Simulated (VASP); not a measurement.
# Ta3Sb (Pm-3n) in VASP: single point with BLYP+D3(BJ)

Aim: the single point of Ta3Sb with BLYP+D3(BJ).

All numbers are computed with VASP 6.6.1; they aren't measurements. Logs are shortened: lines on timing, memory, paths and dates and some standing lists are left out, and cuts for length are marked.

## Step 1: The cell of the first run

Symmetry: Pm-3n, No. 223, cubic system. Conventional cell: a = 5.225 Å, b = 5.225 Å, c = 5.225 Å, α = 90.00°, β = 90.00°, γ = 90.00°. Ta (site symmetry -4m2) has 10 Ta at 2.61 to 3.20 Å and 4 Sb at 2.92 Å within 3.4 Å. Sb (site symmetry m-3) has 12 Ta at 2.92 Å within 3.8 Å.

## Step 2: Single point, BLYP+D3(BJ)

File INCAR:

```
AGGAC = 1.0 ; AGGAX = 1.0
ALDAC = 0.0 ; ALDAX = 1.0
ALGO = Normal ; EDIFF = 1E-6
ENCUT = 500 ; GGA = B5
GGA_COMPAT = False ; ISIF = 2
ISMEAR = -1 ; IVDW = 12
LASPH = True ; LCHARG = False
LREAL = False ; LWAVE = False
NBANDS = 64 ; NELM = 120
PREC = Accurate ; SIGMA = 0.1
VDW_A1 = 0.4298 ; VDW_A2 = 4.2359
VDW_S6 = 1.0 ; VDW_S8 = 2.6996
```

File KPOINTS:

```
k-points
0
Gamma
  6 6 6
```

File POSCAR:

```
Ta3Sb
1.0
    5.2245772200      0.0000000000      0.0000000000
    0.0000000000      5.2245772200      0.0000000000
    0.0000000000      0.0000000000      5.2245772200
Ta Sb
6 2
Direct
    0.2500000000      0.0000000000      0.5000000000
    0.5000000000      0.7500000000      0.0000000000
    0.7500000000      0.0000000000      0.5000000000
    0.5000000000      0.2500000000      0.0000000000
    0.0000000000      0.5000000000      0.7500000000
    0.0000000000      0.5000000000      0.2500000000
    0.0000000000      0.0000000000      0.0000000000
    0.5000000000      0.5000000000      0.5000000000
```

Potentials or basis: VASP PAW PBE potentials, release 64 (Ta_sv_GW, Sb_d_GW).

Command:

```sh
> cat potpaw_PBE.64/Ta_sv_GW/POTCAR potpaw_PBE.64/Sb_d_GW/POTCAR > POTCAR
> mpirun -np 1 vasp_std > vasp.out
```

OUTCAR:

```text
EDIFF = 1E-6
   ENCUT = 500
   GGA = B5
   ISIF = 2
   ISMEAR = -1
   IVDW = 12
   LASPH = True
   LREAL = False
   NELM = 120
   PREC = Accurate
 IVDW          = 12

 ion  position               nearest neighbor table
   1  0.250  0.000  0.500-   3 2.61   3 2.61   8 2.92   7 2.92   8 2.92   7 2.92   4 3.20   2 3.20
                             4 3.20   5 3.20   5 3.20   6 3.20   6 3.20   2 3.20
   2  0.500  0.750  0.000-   4 2.61   4 2.61   8 2.92   8 2.92   7 2.92   7 2.92   1 3.20   1 3.20
                             3 3.20   5 3.20   6 3.20   5 3.20   6 3.20   3 3.20
   3  0.750  0.000  0.500-   1 2.61   1 2.61   8 2.92   7 2.92   8 2.92   7 2.92   4 3.20   2 3.20
                             4 3.20   5 3.20   5 3.20   6 3.20   6 3.20   2 3.20
   4  0.500  0.250  0.000-   2 2.61   2 2.61   8 2.92   8 2.92   7 2.92   7 2.92   3 3.20   1 3.20
                             3 3.20   5 3.20   6 3.20   5 3.20   6 3.20   1 3.20
   5  0.000  0.500  0.750-   6 2.61   6 2.61   8 2.92   7 2.92   7 2.92   8 2.92   3 3.20   4 3.20
                             1 3.20   3 3.20   1 3.20   2 3.20   4 3.20   2 3.20
   6  0.000  0.500  0.250-   5 2.61   5 2.61   8 2.92   7 2.92   7 2.92   8 2.92   3 3.20   4 3.20
                             1 3.20   3 3.20   1 3.20   2 3.20   4 3.20   2 3.20
   7  0.000  0.000  0.000-   1 2.92   2 2.92   3 2.92   4 2.92   5 2.92   6 2.92   1 2.92   3 2.92
                             5 2.92   6 2.92   2 2.92   4 2.92
   8  0.500  0.500  0.500-   1 2.92   2 2.92   3 2.92   4 2.92   5 2.92   6 2.92   2 2.92   4 2.92
                             1 2.92   3 2.92   5 2.92   6 2.92

  LATTYP: Found a simple cubic cell.
 ALAT       =     5.2245772200

  Lattice vectors:

 A1 = (   5.2245772200,   0.0000000000,   0.0000000000)
 A2 = (   0.0000000000,   5.2245772200,   0.0000000000)
 A3 = (   0.0000000000,   0.0000000000,   5.2245772200)

Analysis of symmetry for initial positions (statically):
=====================================================================
 Subroutine PRICEL returns:
 Original cell was already a primitive cell.

 Routine SETGRP: Setting up the symmetry group for a
 simple cubic supercell.

 Subroutine GETGRP returns: Found 48 space group operations
 (whereof 24 operations were pure point group operations)
 out of a pool of 48 trial point group operations.

The static configuration has the point symmetry T_h .
 The point group associated with its full space group is O_h .

Analysis of symmetry for dynamics (positions and initial velocities):
=====================================================================
 Subroutine PRICEL returns:
 Original cell was already a primitive cell.

 Routine SETGRP: Setting up the symmetry group for a
 simple cubic supercell.

 Subroutine GETGRP returns: Found 48 space group operations
 (whereof 24 operations were pure point group operations)
 out of a pool of 48 trial point group operations.

The dynamic configuration has the point symmetry T_h .
 The point group associated with its full space group is O_h .

 Subroutine INISYM returns: Found 48 space group operations
 (whereof 24 operations are pure point group operations),
 and found     1 'primitive' translations

----------------------------------------------------------------------------------------

                                     Primitive cell

  volume of cell :     142.6111

  direct lattice vectors                    reciprocal lattice vectors
     5.224577220  0.000000000  0.000000000     0.191403047  0.000000000  0.000000000
     0.000000000  5.224577220  0.000000000     0.000000000  0.191403047  0.000000000
     0.000000000  0.000000000  5.224577220     0.000000000  0.000000000  0.191403047

  length of vectors
     5.224577220  5.224577220  5.224577220     0.191403047  0.191403047  0.191403047

  position of ions in fractional coordinates (direct lattice)
     0.250000000  0.000000000  0.500000000
     0.500000000  0.750000000  0.000000000
     0.750000000  0.000000000  0.500000000
     0.500000000  0.250000000  0.000000000
     0.000000000  0.500000000  0.750000000
     0.000000000  0.500000000  0.250000000
     0.000000000  0.000000000  0.000000000
     0.500000000  0.500000000  0.500000000

  ion indices of the primitive-cell ions
   primitive index   ion index
                 1           1
                 2           2
                 3           3
                 4           4
                 5           5
                 6           6
                 7           7
                 8           8

----------------------------------------------------------------------------------------

 KPOINTS: k-points

Automatic generation of k-mesh.
 Grid dimensions read from file:
 generate k-points for:    6    6    6

 Generating k-lattice:

  Cartesian coordinates                     Fractional coordinates (reciprocal lattice)
     0.031900508  0.000000000  0.000000000     0.166666667  0.000000000  0.000000000
     0.000000000  0.031900508  0.000000000     0.000000000  0.166666667  0.000000000
     0.000000000  0.000000000  0.031900508     0.000000000  0.000000000  0.166666667

  Length of vectors
     0.031900508  0.031900508  0.031900508

  Shift w.r.t. Gamma in fractional coordinates (k-lattice)
     0.000000000  0.000000000  0.000000000

 Subroutine IBZKPT returns following result:
 ===========================================

 Found     20 irreducible k-points:

 Following reciprocal coordinates:
            Coordinates               Weight
  0.000000  0.000000  0.000000      1.000000
  0.166667  0.000000  0.000000      6.000000
  0.333333  0.000000  0.000000      6.000000
  0.500000  0.000000  0.000000      3.000000
  0.166667  0.166667  0.000000     12.000000
  0.333333  0.166667  0.000000     24.000000
[... 12 lines left out ...]
  0.500000  0.500000  0.333333      6.000000
  0.500000  0.500000  0.500000      1.000000
   k-points           NKPTS =     20   k-points in BZ     NKDIM =     20   number of bands    NBANDS=     64
   number of dos      NEDOS =    301   number of ions     NIONS =      8
   total plane-waves  NPLWV =  64000
   dimension x,y,z NGX =    40 NGY =   40 NGZ =   40
   dimension x,y,z NGXF=    80 NGYF=   80 NGZF=   80
   ions per type =               6   2
   NGX,Y,Z   is equivalent  to a cutoff of  12.73, 12.73, 12.73 a.u.
   NGXF,Y,Z  is equivalent  to a cutoff of  25.46, 25.46, 25.46 a.u.
 SYSTEM =  unknown system
   PREC   = accura    normal or accurate (medium, high low for compatibility)
   ISTART =      0    job   : 0-new  1-cont  2-samecut
   ICHARG =      2    charge: 1-file 2-atom 10-const
   ISPIN  =      1    spin polarized calculation?
   LNONCOLLINEAR =      F non collinear calculations
   LSORBIT =      F    spin-orbit coupling
   LASPH  =      T    aspherical Exc in radial PAW
   ENCUT  =  500.0 eV  36.75 Ry    6.06 a.u.   9.53  9.53  9.53*2*pi/ulx,y,z
   NELM   =    120;   NELMIN=  2; NELMDL= -5     # of ELM steps
   EDIFF  = 0.1E-05   stopping-criterion for ELM
   LREAL  =      F    real-space projection
   EDIFFG = 0.1E-04   stopping-criterion for IOM
   NSW    =      0    number of steps for IOM
   IBRION =     -1    ionic relax: 0-MD 1-quasi-New 2-CG
   NFREE  =      0    steps in history (QN), initial steepest desc. (CG)
   ISIF   =      2    stress and relaxation
   ISYM   =      2    0-nonsym 1-usesym 2-fastsym
   POTIM  = 0.5000    time-step for ionic-motion
   TEBEG  =    0.0;   TEEND  =   0.0 temperature during run
   PSTRESS=    0.0 pullay stress
   NELECT =     108.0000    total number of electrons
   NUPDOWN=      -1.0000    fix difference up-down
   EMIN   =  10.00;   EMAX   =-10.00  energy-range for DOS
   EFERMI =   0.00;   METHOD = LEGACY
   ISMEAR =    -1;   SIGMA  =   0.10  broadening in eV -4-tet -1-fermi 0-gaus
   EFERMI_NEDOS =   21; number of points for ismear=-14 and -15
   IALGO  =     38    algorithm
   IMIX   =      4    mixing-type and parameters
     AMIX     =   0.40;   BMIX     =  1.00
     AMIX_MAG =   1.60;   BMIX_MAG =  1.00
  volume/ion in A,a.u.               =      17.83       120.30
  Fermi-wavevector in a.u.,A,eV,Ry     =   1.492216  2.819879 30.296196  2.226708
  Thomas-Fermi vector in A             =   2.604772
   LORBIT       =      0    0 simple, 1 ext, 2 COOP (PROOUT), +10 PAW based schemes
   GGA     = B5    functional components
   LHFCALC =     F    Hartree Fock is set to
   AEXX    =    0.0000 exact exchange contribution
   IVDW    =    12    specifies the selected vdW correction
   LEPSILON=     F    determine dielectric tensor
   LRPA    =     F    only Hartree local field effects (RPA)
 non-spin polarized calculation
  energy-cutoff  :      500.00
  volume of cell :      142.61
 maximum number of plane-waves:      3695
 NGX is ok and might be reduce to    40
   NGX = 19   NGY = 19   NGZ = 19

 number of electron     107.9999994 magnetization

 Free energy of the ion-electron system (eV)
  ---------------------------------------------------
  ext. energy  EPLUGINS =         0.00000000
  ---------------------------------------------------
  free energy    TOTEN  =       -82.53593238 eV

  energy without entropy =      -82.43159725  energy(sigma->0) =      -82.48376482

 E-fermi :  11.6816     XC(G=0): -12.3797

 val. band max:       11.6765907207   @ k =   0.5000   0.5000   0.0000
 cond. band min:      11.7759246852   @ k =   0.5000   0.3333   0.3333
 fundamental gap:      0.0993339646
 Fermi energy:        11.6816005791

 k-point     1 :       0.0000    0.0000    0.0000
  band No.  band energies     occupation
      1     -55.6276      2.00000
      2     -55.5915      2.00000
      3     -55.5915      2.00000
      4     -55.4521      2.00000
      5     -55.4521      2.00000
      6     -55.4521      2.00000
[... 56 lines left out ...]
     63      15.9899      0.00000
     64      16.0512      0.00000

 k-point     2 :       0.1667    0.0000    0.0000
  band No.  band energies     occupation
      1     -55.6231      2.00000
      2     -55.5933      2.00000
      3     -55.5843      2.00000
      4     -55.4621      2.00000
      5     -55.4520      2.00000
      6     -55.4520      2.00000
[... 1262 lines left out ...]
     63      14.4252      0.00000
     64      14.4253      0.00000

------------------------ aborting loop because EDIFF is reached ----------------------------------------

 Edisp (eV)  -13.68499

 E6    (eV) :    -2.9299

 E8    (eV) :   -10.7551

  FORCE on cell =-STRESS in cart. coord.  units (eV):
  Direction    XX          YY          ZZ          XY          YZ          ZX
  --------------------------------------------------------------------------------------
  -------------------------------------------------------------------------------------
  Total      -0.06354    -0.06354    -0.06354    -0.00000    -0.00000     0.00000
  in kB      -0.71382    -0.71382    -0.71382    -0.00000    -0.00000     0.00000
  external pressure =       -0.71 kB  Pullay stress =        0.00 kB

 VOLUME and BASIS-vectors are now :
 -----------------------------------------------------------------------------
  energy-cutoff  :      500.00
  volume of cell :      142.61
      direct lattice vectors                 reciprocal lattice vectors
     5.224577220  0.000000000  0.000000000     0.191403047  0.000000000  0.000000000
     0.000000000  5.224577220  0.000000000     0.000000000  0.191403047  0.000000000
     0.000000000  0.000000000  5.224577220     0.000000000  0.000000000  0.191403047

 POSITION                                       TOTAL-FORCE (eV/Angst)
 -----------------------------------------------------------------------------------
      1.30614      0.00000      2.61229         0.000000      0.000000      0.000000
      2.61229      3.91843      0.00000         0.000000     -0.000000     -0.000000
      3.91843      0.00000      2.61229        -0.000000     -0.000000     -0.000000
      2.61229      1.30614      0.00000        -0.000000      0.000000     -0.000000
      0.00000      2.61229      3.91843         0.000000      0.000000      0.000000
      0.00000      2.61229      1.30614         0.000000      0.000000     -0.000000
      0.00000      0.00000      0.00000         0.000000     -0.000000      0.000000
      2.61229      2.61229      2.61229         0.000000     -0.000000      0.000000
 -----------------------------------------------------------------------------------
    total drift:                                0.000000     -0.000000      0.000000

  FREE ENERGIE OF THE ION-ELECTRON SYSTEM (eV)
  ---------------------------------------------------
  free  energy   TOTEN  =       -96.2209192424 eV

  energy  without entropy=      -96.1165841091  energy(sigma->0) =      -96.16875168
```

It took 9.2 min on 1 thread of Intel Xeon Platinum 8375C at 2.90GHz (Ice Lake), shared host; peak memory 0.35 GiB.

What came out:

| Quantity | Value |
| --- | --- |
| Free energy | -96.2209 eV |
| Pressure | -0.1 GPa |
| Band gap on the k mesh | zero (bands 54 and 55 overlap by 0.52 eV) |
| Dispersion energy per atom | -1.711 eV |

Levels at points of the mesh, in eV from the Fermi level:
| k point | band 51 | band 52 | band 53 | band 54 | band 55 | band 56 | band 57 | band 58 |
| --- | --- | --- | --- | --- | --- | --- | --- | --- |
| (0.00, 0.00, 0.00) | -1.04 | -1.04 | -0.32 | -0.32 | 0.16 | 2.66 | 2.66 | 2.66 |
| (0.50, 0.00, 0.00) | -1.30 | -1.30 | -1.01 | -1.01 | 1.45 | 1.45 | 2.30 | 2.30 |
| (0.50, 0.50, 0.00) | -0.31 | -0.01 | -0.01 | 0.32 | 0.43 | 0.43 | 0.51 | 0.54 |
| (0.50, 0.50, 0.50) | -0.28 | -0.28 | -0.21 | -0.21 | -0.21 | -0.21 | -0.21 | -0.21 |

Caveat: the dispersion term is far too large for a dense solid, which distorts pressure and volume; the PAW data sets were made with another functional, which shifts forces and pressure a little; spin-orbit coupling is left out, which moves the levels of the heavy elements.

The gap in the log of VASP goes by the Fermi energy; the results here count the filled bands.